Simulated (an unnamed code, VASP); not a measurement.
# Cross-check of LiBr between VASP and the unnamed code, part 3 of 3

Aim: how closely do two programs agree when they are given the same cell, functional and k mesh? The cell is taken from a series of runs on this material, whose earlier steps may have relaxed, scaled, displaced or heated it; both programs get it as it stands.

VASP 6.6.1 and the unnamed code.

So far: Starting point; VASP: dielectric response, LDA; the unnamed code: dielectric response, LDA; Comparison; the unnamed code: dielectric response, PBEsol, pair 2; VASP: dielectric response, PBEsol, pair 2.

## Step 8: VASP: dielectric response, PBEsol, pair 3

Level of this step: PBEsol; plane waves and PAW (Li_sv, Br) (VASP).

The response to a field tests empty states and converges slowly with the mesh. The cell compared in this pair holds 41.62 Å³, against 39.65 Å³ for the pair before.

Input file INCAR:

```
SYSTEM = LiBr
PREC = Accurate
ENCUT = 650
EDIFF = 1E-08
NELM = 120
ISMEAR = 0
SIGMA = 0.01
LREAL = .FALSE.
ALGO = Normal
GGA = PS
NBANDS = 11
LORBIT = 11
LWAVE = .FALSE.
LCHARG = .FALSE.
ISIF = 2
LEPSILON = .TRUE.
LASPH = .TRUE.
GGA_COMPAT = .FALSE.
EFERMI = MIDGAP
KPAR = 2
```

Input file POSCAR:

```
LiBr
1.0
    0.0000000000      2.7506500000      2.7506500000
    2.7506500000      0.0000000000      2.7506500000
    2.7506500000      2.7506500000      0.0000000000
Li Br
1 1
Direct
    0.0000000000      0.0000000000      0.0000000000
    0.5000000000      0.5000000000      0.5000000000
```

Input file KPOINTS:

```
Automatic mesh
0
Gamma
6 6 6
0 0 0
```

PAW data sets: Li_sv and Br (PBE family, release 64).

Launch:

```sh
mpirun -np 2 vasp_std
```

Numbers of over 12 decimals in the logs are rounded to 6 here.

What it wrote:

```text
[banner, memory and clock lines left out]
running    2 mpi-ranks, on    1 nodes
[...]
[... a notice as in an earlier step ...]

 LDA part: xc-table for (Slater+PW92), standard interpolation
 POSCAR, INCAR and KPOINTS ok, starting setup
[...]
entering main loop
       N       E                     dE             d eps       ncg     rms          rms(c)
DAV:   1     0.484840040475E+02    0.48484E+02   -0.43538E+03   352   0.950E+02
DAV:   2    -0.391153810124E+01   -0.52396E+02   -0.50703E+02   453   0.147E+02
DAV:   3    -0.686801257648E+01   -0.29565E+01   -0.29492E+01   426   0.391E+01
DAV:   4    -0.696215349330E+01   -0.94141E-01   -0.94082E-01   517   0.665E+00
[...]
DAV:  11    -0.692805338844E+01   -0.73899E-06   -0.22829E-06   497   0.959E-03    0.291E-03
DAV:  12    -0.692805329125E+01    0.97187E-07   -0.15603E-07   385   0.288E-03    0.446E-04
DAV:  13    -0.692805328500E+01    0.62489E-08   -0.64061E-09   372   0.647E-04
   1 F= -.69280533E+01 E0= -.69280533E+01  d E =0.000000E+00
[...]
RMM:  21    -0.324499349452E+00   -0.73506E-07   -0.52888E-07   717   0.127E-04    0.273E-05
RMM:  22    -0.324499303385E+00    0.46067E-07   -0.53226E-07   644   0.121E-04    0.524E-06
 change of polarisation eV/A/(eV/A) component  2 :     0.163     0.576    -0.051
 dielectric tensor                  component  2 :     0.709     3.505    -0.224
 Linear response to external field, progress :
  Direction:   3
       N       E                     dE             d eps       ncg     rms          rms(c)
RMM:   1    -0.306486272618E+00   -0.30649E+00   -0.87270E-01  1434   0.318E+00
RMM:   2    -0.323107766246E+00   -0.16621E-01   -0.36783E-02  1383   0.898E-01    0.122E+00
RMM:   3    -0.298943754133E+00    0.24164E-01   -0.36702E-02  1336   0.951E-01    0.634E-01
RMM:   4    -0.311971098427E+00   -0.13027E-01   -0.25489E-02  1330   0.823E-01    0.150E-01
[...]
RMM:  21    -0.324498086882E+00   -0.69454E-06    0.33993E-07  1177   0.187E-04    0.139E-04
RMM:  22    -0.324498411581E+00   -0.32470E-06    0.32541E-07   747   0.136E-04    0.732E-05
RMM:  23    -0.324498529311E+00   -0.11773E-06    0.42708E-07   713   0.139E-04    0.520E-06
 change of polarisation eV/A/(eV/A) component  3 :     0.021     0.072     0.576
 dielectric tensor                  component  3 :     0.093     0.313     3.505
 Born effective charges drift removed
```

Hardware: 2 MPI ranks of Intel Xeon Platinum 8488C (Sapphire Rapids), shared host.

From OUTCAR (step 8):

```text
  Total       -0.3469993     -0.3469993     -0.3469993      0.0000000     -0.0000000     -0.0000000
  in kB      -13.3568227    -13.3568227    -13.3568227      0.0000000     -0.0000000     -0.0000000
  external PRESSURE =     -13.3568227 kB  Pullay stress =       0.0000000 kB

 POSITION                                       TOTAL-FORCE (eV/Angst)
 -----------------------------------------------------------------------------------
      0.00000      0.00000      0.00000        -0.000000      0.000000     -0.000000
      2.75065      2.75065      2.75065         0.000000     -0.000000      0.000000
 -----------------------------------------------------------------------------------
    total drift:                                0.000000     -0.000000      0.000000

 MACROSCOPIC STATIC DIELECTRIC TENSOR (including local field effects in DFT)
 ------------------------------------------------------
           3.504667    -0.000000     0.000000
          -0.000000     3.504667     0.000000
          -0.000000    -0.000000     3.504667
 ------------------------------------------------------

[... 1 part as in an earlier step ...]

[... 1 further part left out ...]
```

## Step 9: unnamed code: dielectric response, PBEsol, pair 3

The same cell, functional and mesh now go to the unnamed code, which takes its cutoff from its data sets.

The cell is taken from a series of runs on this material, whose earlier steps may have relaxed, scaled, displaced or heated it; both programs get it as it stands.

Input file input.yaml:

```yaml
crystal:
  lattice:
    - [0.0, 2.75065, 2.75065]
    - [2.75065, 0.0, 2.75065]
    - [2.75065, 2.75065, 0.0]
  atoms:
    - { symbol: Li, position: [0.0, 0.0, 0.0] }
    - { symbol: Br, position: [0.5, 0.5, 0.5] }
kpoints:
  mp_grid: { grid: [6, 6, 6] }
hamiltonian:
  xc: pbesol
scf:
  occupations: { method: fixed }
output:
  eigenvalues: true
dielectric: {}
```

Launch:

```sh
dft run input.yaml --threads 4 --pin off --max-ram 8192MiB --backend cpu --events-out ev --progress --plain --runs-dir out
```

What it wrote:

```text
[...]
Crystal: 2 atoms, lattice volume = 41.623 Å³
Basis set: ecut = 420 eV, 869 PW (Γ), exchange–correlation on 54×54×54 points (8 copies of the dense FFT grid, shifted against one another)
Bands: 9, of which v1, the nominal top of the filled ones, is band 5 counted from 1 (4 counted from 0)
Symmetry: 48 space group operations
k-points: 30 of 216 (irreducible under 8 space group operations, time reversal used)
[...]
3.476789     0.000000     0.000000
        0.000000     3.476789     0.000000
        0.000000     0.000000     3.476789
  Born effective charges Z* (e; rows j = field, columns β = displacement):
    site 0:
         1.23248    0.00000   -0.00000
        -0.00000    1.23248    0.00000
         0.00000    0.00000    1.23248
    site 1:
        -1.23248   -0.00000    0.00000
         0.00000   -1.23248   -0.00000
        -0.00000   -0.00000   -1.23248
  Z* charge neutrality: 8.232e-4 e pre-enforcement
[...]
[key lines of the parts left out:]
SCF converged after 6 iterations
Free energy (F): -2942.578458 eV
Fermi energy:    1.957567 eV
```

Wall time 4 s (4 threads of Arm Neoverse V1, shared host); peak memory 0.33 GiB.

## Step 10: Differences

The two programs side by side:

```
                                     quantity  unnamed  VASP  difference
                                        ε∞ xx    3.48   3.50     -0.80 %
                                        ε∞ yy    3.48   3.50     -0.80 %
                                        ε∞ zz    3.48   3.50     -0.80 %
Born charge of Li1 (mean of the diagonal) (e)    1.23   1.24       -0.01
Born charge of Br2 (mean of the diagonal) (e)   -1.23  -1.24       +0.01
```

## Step 11: Summary of results

```
difference in ε∞ xx (dielectric response, LDA)            : -0.99 %
difference in ε∞ xx (dielectric response, PBEsol, pair 2) : -0.91 %
difference in ε∞ xx (dielectric response, PBEsol, pair 3) : -0.80 %
```

In words: The difference in ε∞ xx is -0.99 % (dielectric response, LDA), within the 5 % picked in this series as the mark of a large difference. How closely two codes agree says nothing of how well the functional describes the real material.

[Lines on the potential files, build, host, timing and source positions are cut from VASP's logs without a mark.]

[Logs are printed without paths, hosts, clocks, repeated set-up lines and the standing remarks that a program may print on its own settings, such as how far it seeks lower states.]

[Hosts, paths, dates, database ids (printed as entryN), source tags and the programs' standing remarks are cut or masked in the printed files.]

[VASP runs that did not converge can be left out without a line of their own.]
